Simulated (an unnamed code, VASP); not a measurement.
## TlBr in two plane-wave programs

Wanted: the spread between two codes on one cell, functional and k mesh. The cell comes out of the VASP series on this material, whose earlier steps may have relaxed, scaled or displaced it; both programs get it as it stands.

Method: plane waves, with VASP 6.6.1 beside it; band structure at HSE06, in the unnamed code.

## 1. Set-up

Symmetry: Pm-3m, No. 221, cubic system. The conventional cell has a = 3.980 Å, b = 3.980 Å, c = 3.980 Å, α = 90.00°, β = 90.00°, γ = 90.00°. Tl has 8 Br at 3.45 Å nearest. Nearest to Br lie 8 Tl at 3.45 Å. Farther neighbours and most contacts between anions are not listed.

As a file:

```cif
data_structure
_symmetry_space_group_name_H-M 'P 1'
_symmetry_Int_Tables_number 1
_cell_length_a 3.9800
_cell_length_b 3.9800
_cell_length_c 3.9800
_cell_angle_alpha 90.000
_cell_angle_beta 90.000
_cell_angle_gamma 90.000
_cell_volume 63.04
loop_
_atom_site_label
_atom_site_type_symbol
_atom_site_fract_x
_atom_site_fract_y
_atom_site_fract_z
_atom_site_occupancy
Tl1 Tl 0.00000 0.00000 0.00000 1
Br2 Br 0.50000 0.50000 0.50000 1
```

## 2. The unnamed code: band structure, HSE06

The unnamed code runs on its default PAW (the set named soft_2) files.

Levels along a path test the potential and the projectors away from the mesh points.

Input file input.yaml:

```yaml
crystal:
  lattice:
    - [3.98, 0.0, 0.0]
    - [0.0, 3.98, 0.0]
    - [0.0, 0.0, 3.98]
  atoms:
    - { symbol: Tl, position: [0.0, 0.0, 0.0] }
    - { symbol: Br, position: [0.5, 0.5, 0.5] }
hamiltonian:
  xc: { exchange: pbe, correlation: pbe, exx: { coeff: 0.25, omega: 0.2 } }
  pseudopotentials: { kind: paw }
kpoints:
  mp_grid: { grid: [4, 4, 4] }
  band_path:
    path:
      - [0.0, 0.0, 0.0]
      - [0.0, 0.28571, 0.0]
      - [0.0, 0.5, 0.0]
      - [0.28571, 0.5, 0.0]
      - [0.42857, 0.42857, 0.0]
      - [0.14286, 0.14286, 0.0]
      - [0.07143, 0.07143, 0.07143]
      - [0.35714, 0.35714, 0.35714]
      - [0.35714, 0.5, 0.35714]
      - [0.07143, 0.5, 0.07143]
      - [0.5, 0.5, 0.14286]
      - [0.5, 0.5, 0.5]
    npoints: 1
scf:
  occupations: { method: gaussian, width: 0.02 }
  n_extra_bands: 7
output:
  forces: true
  stress: true
  eigenvalues: true
```

Run with:

```console
$ dft run input.yaml --threads 4 --pin off --max-ram 9216MiB --backend cpu --events-out ev --progress --plain --runs-dir out
```

Numbers of over 12 decimals in the logs are rounded to 6 here.

The program printed:

```text
Warning: output.stress: scf.convergence.dr2_threshold = 1e-7 eV (the SCF's general default) is looser than the 2e-10 eV advised for a printed stress (1e-10 eV for each atom of the cell: 2). What an SCF threshold leaves in a stress goes as its square root, and in the free energy as the threshold itself, and one threshold admits the most on a small cell: [figures from the program's tests cut] Set scf.convergence.dr2_threshold to 2e-10 eV or tighter. The threshold is an SCF's pass mark: one that does not reach it within its budget of iterations ends unconverged, or closes short of it on a stop that the run arms, and scf.convergence.dr2_threshold's page says what that costs each kind of run
Warning: output.stress: scf.exx.energy_threshold = 1e-6 eV is looser than the 2e-8 eV advised for a stress under a hybrid functional (1e-8 eV for each atom of the cell: 2). Every SCF of the exchange loop can meet its threshold on dr2 while the loop round them stops early: no threshold on dr2 bounds what that leaves in the stress. Set scf.exx.energy_threshold to 2e-8 eV or tighter. The threshold is the loop's pass mark: a loop that does not reach it within its budget of cycles ends unconverged, and scf.exx.energy_threshold's page has the law
scf.n_extra_bands = 7 over 10 filled bands (N_el = 20.0): the run solves 17 bands
Engine: dft, aarch64-unknown-linux-gnu
Pseudopotentials: kind: paw
Pseudopotential: Tl, paw, valence charge 13, recommended cutoff 420 eV (normal), Tl.paw
Pseudopotential: Br, paw, valence charge 7, recommended cutoff 420 eV (normal), Br.paw
Functional definition: unnamed
  parameter a_1 = 0.25
  parameter omega_1 = 0.2/angstrom
  exchange = pbe_x + (-a_1)*pbe_x_sr(omega_1) + a_1*exact_x_sr(omega_1)
  correlation = pbe_c
Crystal: 2 atoms, lattice volume = 63.045 Å³
Basis set: ecut = 420 eV, 1237 PW (Γ), exchange–correlation on 54×54×54 points (8 copies of the dense FFT grid, shifted against one another)
Bands: 17, of which v1, the nominal top of the filled ones, is band 10 counted from 1 (9 counted from 0)
Symmetry: 48 space group operations
Space group: Pm-3m (ITA 221), of the structure as read, at distance tolerance 4.0e-5 Å
k-points: 10 of 64
Non-local potential: Tl, projectors of the file, l = 0: 2, l = 1: 2, l = 2: 2, l = 3: 1
Non-local potential: Br, projectors of the file, l = 0: 2, l = 1: 2, l = 2: 2
PAW form: soft (Blöchl's): semilocal exchange-correlation on the pseudo side does not see the compensation charge
PAW frozen core: Tl, regenerated for the run's functional, and the local potential with it (the file was generated under x = pbe(κ = 0.804, μ = 0.219515), c = pbe(β = 0.066725))
PAW frozen core: Br, regenerated for the run's functional, and the local potential with it (the file was generated under x = pbe(κ = 0.804, μ = 0.219515), c = pbe(β = 0.066725))
PAW one-centre angular grid: Tl, 590 points (default); XC on 64 Gauss nodes
PAW one-centre angular grid: Br, 110 points (default); XC on 64 Gauss nodes
Initial density: superposition of atomic densities (neutral atoms: chi_scale 0, normalization atom), corrected by the library's trained network
Initial wavefunctions: pseudopotential atomic-orbital guess
Functional: x = pbe(κ = 0.804, μ = 0.219515), c = pbe(β = 0.066725), warm-up for x = pbe(κ = 0.804, μ = 0.219515) + 0.25 (exact − pbe) at short range (hse, ω = 0.2 Å⁻¹), c = pbe(β = 0.066725)
SCF iter   1: F=—  HF=-14228.979651 eV  |F-HF|=—  |Δ(HF+E_count)|=         —  Δρ=1.28e-3  dr2=1.63e-3  ethr=1.77e-3  ⟨swp⟩=12.1  Hψ=877  notcnv=0
preconditioner: auto → none  [insulator: Δε(μ)=1.827 eV  Ē_g=15.567 eV  σ=0.020 eV  W_gap=1.00  n_scr=18 (ndim 8)  ℏωp=20.9 eV  f_vac=0.000  D(μ)=0.00/eV (n_scr^D=0)]
iter 2 solved again at ethr=5.45e-7 eV; its pass at ethr=8.17e-6 eV (dr2=1.09e-4 eV) is discarded
SCF iter   2: F=-14228.979328 eV  HF=-14228.979390 eV  |F-HF|=6.15e-5  |Δ(HF+E_count)|=   2.61e-4  Δρ=3.04e-4  dr2=1.09e-4  ethr=5.45e-7  ⟨swp⟩=2.6  Hψ=796  notcnv=0  defer=2
SCF 1 stopped early in 2 iterations: F = -14228.979328 eV  dr2 = 1.09e-4
  greatest PAW one-centre occupation: 0.967 electrons in one spin orbital (limit 2), on the Tl atom at site 0 (counted from 0), in its partial waves of l = 2
Initial density: handed on by an earlier stage of this run
Initial wavefunctions: those handed on with the density
Functional: x = pbe(κ = 0.804, μ = 0.219515) + 0.25 (exact − pbe) at short range (hse, ω = 0.2 Å⁻¹), c = pbe(β = 0.066725)
Exchange kernel: α = 0.2500, screened, ω = 0.2000 Å⁻¹, Wigner–Seitz truncation, v(0) = 1112.9936 eV·Å³, q-mesh 4×4×4, nearest image of the exchange supercell L = 15.92 Å, pair-density grid 20×20×20, without the augmentation charges, whose exchange is taken in its separable form by FFT convolution over the k-point mesh (sized by the pseudopotential files, 27×27×27 at the most), smooth part of the exact exchange by density-matrix convolution
Frozen-core exchange: fock
SCF iter   1: F=—  HF=-14234.385910 eV  |F-HF|=—  |Δ(HF+E_count)|=         —  Δρ=5.15e-3  dr2=1.98e-2  ethr=5.45e-6  ⟨swp⟩=6.1  Hψ=792  notcnv=0
preconditioner: auto → none  [insulator: Δε(μ)=2.602 eV  Ē_g=17.512 eV  σ=0.020 eV  W_gap=1.00  n_scr=18 (ndim 8)  ℏωp=20.9 eV  f_vac=0.000  D(μ)=0.00/eV (n_scr^D=0)]
SCF iter   2: F=—  HF=-14234.378868 eV  |F-HF|=—  |Δ(HF+E_count)|=   7.04e-3  Δρ=1.66e-3  dr2=1.69e-3  ethr=5.45e-6  ⟨swp⟩=3.2  Hψ=458  notcnv=0
SCF iter   3: F=—  HF=-14234.382808 eV  |F-HF|=—  |Δ(HF+E_count)|=   3.94e-3  Δρ=8.50e-4  dr2=5.15e-4  ethr=5.45e-6  ⟨swp⟩=3.1  Hψ=335  notcnv=0  defer=1
SCF iter   4: F=—  HF=-14234.382622 eV  |F-HF|=—  |Δ(HF+E_count)|=   1.86e-4  Δρ=1.51e-4  dr2=1.51e-5  ethr=2.44e-6  ⟨swp⟩=2.0  Hψ=276  notcnv=0
SCF iter   5: F=-14234.382639 eV  HF=-14234.382640 eV  |F-HF|=8.15e-7  |Δ(HF+E_count)|=   1.85e-5  Δρ=3.21e-5  dr2=1.63e-6  ethr=5.93e-8  ⟨swp⟩=3.5  Hψ=364  notcnv=0
SCF 2 stopped early in 5 iterations: F = -14234.382639 eV  dr2 = 1.63e-6
  greatest PAW one-centre occupation: 0.969 electrons in one spin orbital (limit 2), on the Tl atom at site 0 (counted from 0), in its partial waves of l = 2
hybrid outer 1: dexx = +4.726e-3 eV, tail = 1.30e-5 eV
Exchange kernel: α = 0.2500, screened, ω = 0.2000 Å⁻¹, Wigner–Seitz truncation, v(0) = 1112.9936 eV·Å³, q-mesh 4×4×4, nearest image of the exchange supercell L = 15.92 Å, pair-density grid 20×20×20, without the augmentation charges, whose exchange is taken in its separable form by FFT convolution over the k-point mesh (sized by the pseudopotential files, 27×27×27 at the most), smooth part of the exact exchange by density-matrix convolution
Frozen-core exchange: fock
SCF iter   1: F=—  HF=-14234.382723 eV  |F-HF|=—  |Δ(HF+E_count)|=         —  Δρ=4.91e-5  dr2=1.07e-6  ethr=3.26e-7  ⟨swp⟩=5.4  Hψ=504  notcnv=0
preconditioner: auto → none  [insulator: Δε(μ)=2.562 eV  Ē_g=17.467 eV  σ=0.020 eV  W_gap=1.00  n_scr=18 (ndim 8)  ℏωp=20.9 eV  f_vac=0.000  D(μ)=0.00/eV (n_scr^D=0)]
SCF iter   2: F=—  HF=-14234.382723 eV  |F-HF|=—  |Δ(HF+E_count)|=   4.25e-7  Δρ=1.76e-5  dr2=1.07e-7  ethr=4.67e-9  ⟨swp⟩=3.0  Hψ=335  notcnv=0
SCF iter   3: F=—  HF=-14234.382723 eV  |F-HF|=—  |Δ(HF+E_count)|=   1.85e-7  Δρ=5.85e-6  dr2=1.45e-8  ethr=3.79e-10  ⟨swp⟩=3.5  Hψ=345  notcnv=0  defer=2
SCF iter   4: F=-14234.382723 eV  HF=-14234.382723 eV  |F-HF|=3.69e-10  |Δ(HF+E_count)|=   3.67e-9  Δρ=1.05e-6  dr2=6.96e-10  ethr=5.92e-11  ⟨swp⟩=3.5  Hψ=415  notcnv=0  defer=2
SCF 3 converged in 4 iterations: F = -14234.382723 eV  dr2 = 6.96e-10
  Residual-converged pass: ⟨swp⟩=3.1  Hψ=309  notcnv=0  max |occ|·‖R‖ = 2.4e-6 eV (tolerance 2.4e-6 eV)  dr2=7.04e-10  dr2_onsite=4.68e-11  max |Δocc| = 0.0e0
hybrid outer 2: dexx = +2.618e-7 eV, tail = 4.80e-9 eV, Δε = 3.71e-3 eV (about 7.02e-5 eV left of the loop's levels)
NSCF: frozen V_eff on 12 k-points
hybrid SCF converged: 2 outer / 9 inner (+2 warm-up), last move |dexx| = 2.62e-7 eV, tail = 4.80e-9 eV
Stability not checked: this state was not tested for a lower state beside it, because the functional holds exact exchange (a hybrid, or Hartree-Fock), whose exchange loop this test does not read (fock_operator; see scf.lower_state_search)
Free energy (F): -14234.382723 eV
Frozen-core exchange: fock
Harris-Foulkes:  -14234.382723 eV  (|F-HF|=3.69e-10)
Internal energy: -14234.382723 eV  (E = F + TS)
E sigma→0 (E₀):  -14234.382723 eV
Fermi energy:    5.939798 eV
--- Per-component energies (eV) ---
  E_band       = -70.331830
  E_kinetic    = 465.925729
  E_local      = -1222.878414  (includes V_loc(G=0)·N_el)
  E_nonlocal   = 387.009460
  E_hartree    = 428.852373
  E_xc         = -391.851876
  E_vxc        = -196.467867  (∫ρ·V_xc dr)
  E_exx        = -41.343536  (= α·E_x^exact, valence–valence)
  E_paw        = -12477.288388  (= ΣΔE_a)
  E_vpaw       = -278.938100  (= ΣTr[D̂ρ^β])
  E_aug_tail   = 0.000033  (compensation charges beyond the density's cutoff)
  E_ewald      = -1382.950630
  E_core_change = 0.142526  (= ΣΔE_core)
  E_smearing   = -0.000000  (= −TS)
  E_closure    = -0.000000  (closes the sum)
  Σ components = -14234.382723   (vs F -14234.382723, Δ=0.00e0)
--- Forces (eV/Å), atoms counted from 1 ---
  atom   1  Tl    -0.00000000     0.00000000     0.00000000
  atom   2  Br     0.00000000     0.00000000     0.00000000
  max |Σ_I F_I| component: 1.45e-30 eV/Å
--- Stress (GPa, compression-positive) ---
        1.026167       0.000000       0.000000
        0.000000       1.026167       0.000000
        0.000000       0.000000       1.026167
  P = ⅓ Tr σ = 1.0262 GPa (10.262 kbar)
--- Band table (eV; the first three rows and the last of 10) ---
  k-point 0: bands = [... 6 lower, -0.1728, 3.0442, 3.0442, 3.0442, 12.4955, 12.4955, 12.9636, 12.9636, ... 3 higher]
  k-point 1: bands = [... 6 lower, -0.7993, 3.2935, 3.2935, 3.6105, 9.5565, 12.1395, 12.1395, 12.8944, ... 3 higher]
  k-point 2: bands = [... 6 lower, -1.3619, 3.5699, 3.5699, 4.6585, 7.2211, 11.3525, 11.3525, 13.5567, ... 3 higher]
  k-point 9: bands = [... 6 lower, 1.9204, 2.3446, 2.3446, 2.3446, 7.4879, 7.4879, 7.4879, 18.6546, ... 3 higher]
```

Elapsed: 18 s, on 4 threads of Arm Neoverse V2, shared host; peak memory 0.85 GiB.

The column dr2 measures how far the density is from self-consistency, as an energy; F and HF (Harris–Foulkes) agree once it is small.

## 3. VASP: band structure, HSE06

The same cell, functional, mesh and smearing now go to VASP, with its own data sets and cutoff.

Lines of VASP's logs that name or quote its potential files are left out.

Input file INCAR:

```
SYSTEM = TlBr
PREC = Accurate
ENCUT = 400
EDIFF = 1E-06
NELM = 100
ISMEAR = 0
SIGMA = 0.02
LREAL = .FALSE.
ALGO = Normal
LHFCALC = .TRUE.
AEXX = 0.25
GGA = PE
HFSCREEN = 0.2
LASPH = .TRUE.
NBANDS = 16
PRECFOCK = Fast
LORBIT = 11
LWAVE = .FALSE.
LCHARG = .FALSE.
KPAR = 4
ISIF = 2
```

Input file POSCAR:

```
TlBr
1.0
    3.9800000000      0.0000000000      0.0000000000
    0.0000000000      3.9800000000      0.0000000000
    0.0000000000      0.0000000000      3.9800000000
Tl Br
1 1
Direct
    0.0000000000      0.0000000000      0.0000000000
    0.5000000000      0.5000000000      0.5000000000
```

Input file KPOINTS:

```
Automatic mesh
0
Gamma
4 4 4
0 0 0
```

Input file KPOINTS_OPT:

```
Line mode
8
Line-mode
Reciprocal
  0.00000000   0.00000000   0.00000000 GAMMA
  0.00000000   0.50000000   0.00000000 X

  0.00000000   0.50000000   0.00000000 X
  0.50000000   0.50000000   0.00000000 M

  0.50000000   0.50000000   0.00000000 M
  0.00000000   0.00000000   0.00000000 GAMMA

  0.00000000   0.00000000   0.00000000 GAMMA
  0.50000000   0.50000000   0.50000000 R

  0.50000000   0.50000000   0.50000000 R
  0.00000000   0.50000000   0.00000000 X

  0.50000000   0.50000000   0.00000000 M
  0.50000000   0.50000000   0.50000000 R
```

PAW data sets: Tl_d and Br (PBE family, release 64).

Run with:

```console
$ mpirun -np 4 vasp_std
```

The program printed:

```text
[banner, memory and clock lines left out]
running    4 mpi-ranks, on    1 nodes
 distrk:  each k-point on    1 cores,    4 groups
 distr:  one band on    1 cores,    1 groups

 POSCAR found type information on POSCAR TlBr
 POSCAR found :  2 types and       2 ions
 LDA part: xc-table for (Slater+PW92), standard interpolation
 found WAVECAR, reading the header
 POSCAR, INCAR and KPOINTS ok, starting setup
 FFT: planning ... GRIDC
 FFT: planning ... GRID_SOFT
 FFT: planning ... GRID
 reading WAVECAR
 the WAVECAR file was read successfully
 initial charge from wavefunction
 entering main loop
       N       E                     dE             d eps       ncg     rms          rms(c)
DAV:   1    -0.659903212325E+01   -0.65990E+01   -0.32487E-01   320   0.423E+00    0.844E-01
DAV:   2    -0.660042719507E+01   -0.13951E-02   -0.27738E-02   344   0.837E-01    0.478E-01
DAV:   3    -0.659888236588E+01    0.15448E-02   -0.28276E-03   384   0.382E-01    0.243E-01
DAV:   4    -0.659863281611E+01    0.24955E-03   -0.64159E-04   344   0.170E-01    0.140E-01
DAV:   5    -0.659857566366E+01    0.57152E-04   -0.79638E-05   368   0.633E-02    0.838E-02
DAV:   6    -0.659855186855E+01    0.23795E-04   -0.11119E-05   344   0.269E-02    0.477E-02
DAV:   7    -0.659854326133E+01    0.86072E-05   -0.42320E-06   360   0.152E-02    0.265E-02
DAV:   8    -0.659854048541E+01    0.27759E-05   -0.15949E-06   336   0.904E-03    0.147E-02
DAV:   9    -0.659853976036E+01    0.72506E-06   -0.57833E-07   184   0.553E-03
   1 F= -.65985398E+01 E0= -.65985398E+01  d E =-.806397E-14
 Start KPOINTS_OPT (optional k-point list driver)
k-point batch [1-10\48]
       N       E                     dE             ncg
DAV:   1    -0.328190327436E+02   -0.26349E+04      320
DAV:   2    -0.117657108880E+04   -0.11438E+04      400
DAV:   3    -0.123525581366E+04   -0.58685E+02      376
DAV:   4    -0.123599479317E+04   -0.73898E+00      440
DAV:   5    -0.123599856063E+04   -0.37675E-02      408
DAV:   6    -0.123599860904E+04   -0.48410E-04      384
DAV:   7    -0.123599861011E+04   -0.10749E-05      352
DAV:   8    -0.123599861016E+04   -0.48766E-07      304
[...]
k-point batch [41-48\48]
       N       E                     dE             ncg
DAV:   1     0.706908708142E+03   -0.50947E+04      272
DAV:   2    -0.124237418728E+03   -0.83115E+03      320
DAV:   3    -0.160271192902E+03   -0.36034E+02      296
DAV:   4    -0.160685546905E+03   -0.41435E+00      328
DAV:   5    -0.160687605402E+03   -0.20585E-02      320
DAV:   6    -0.160687625831E+03   -0.20429E-04      320
DAV:   7    -0.160687626170E+03   -0.33883E-06      232
```

Hardware: 4 MPI ranks of AMD EPYC 7R43 (Zen 3), shared host.

(Part 1 of 2 ends here.)

[Lines on the potential files, build, host, timing and source positions are cut from VASP's logs without a mark.]

[Logs are printed without paths, hosts, clocks, repeated set-up lines and the standing remarks that a program may print on its own settings, such as how far it seeks lower states.]

[Hosts, paths, dates, database ids (printed as entryN), source tags and the programs' standing remarks are cut or masked in the printed files.]
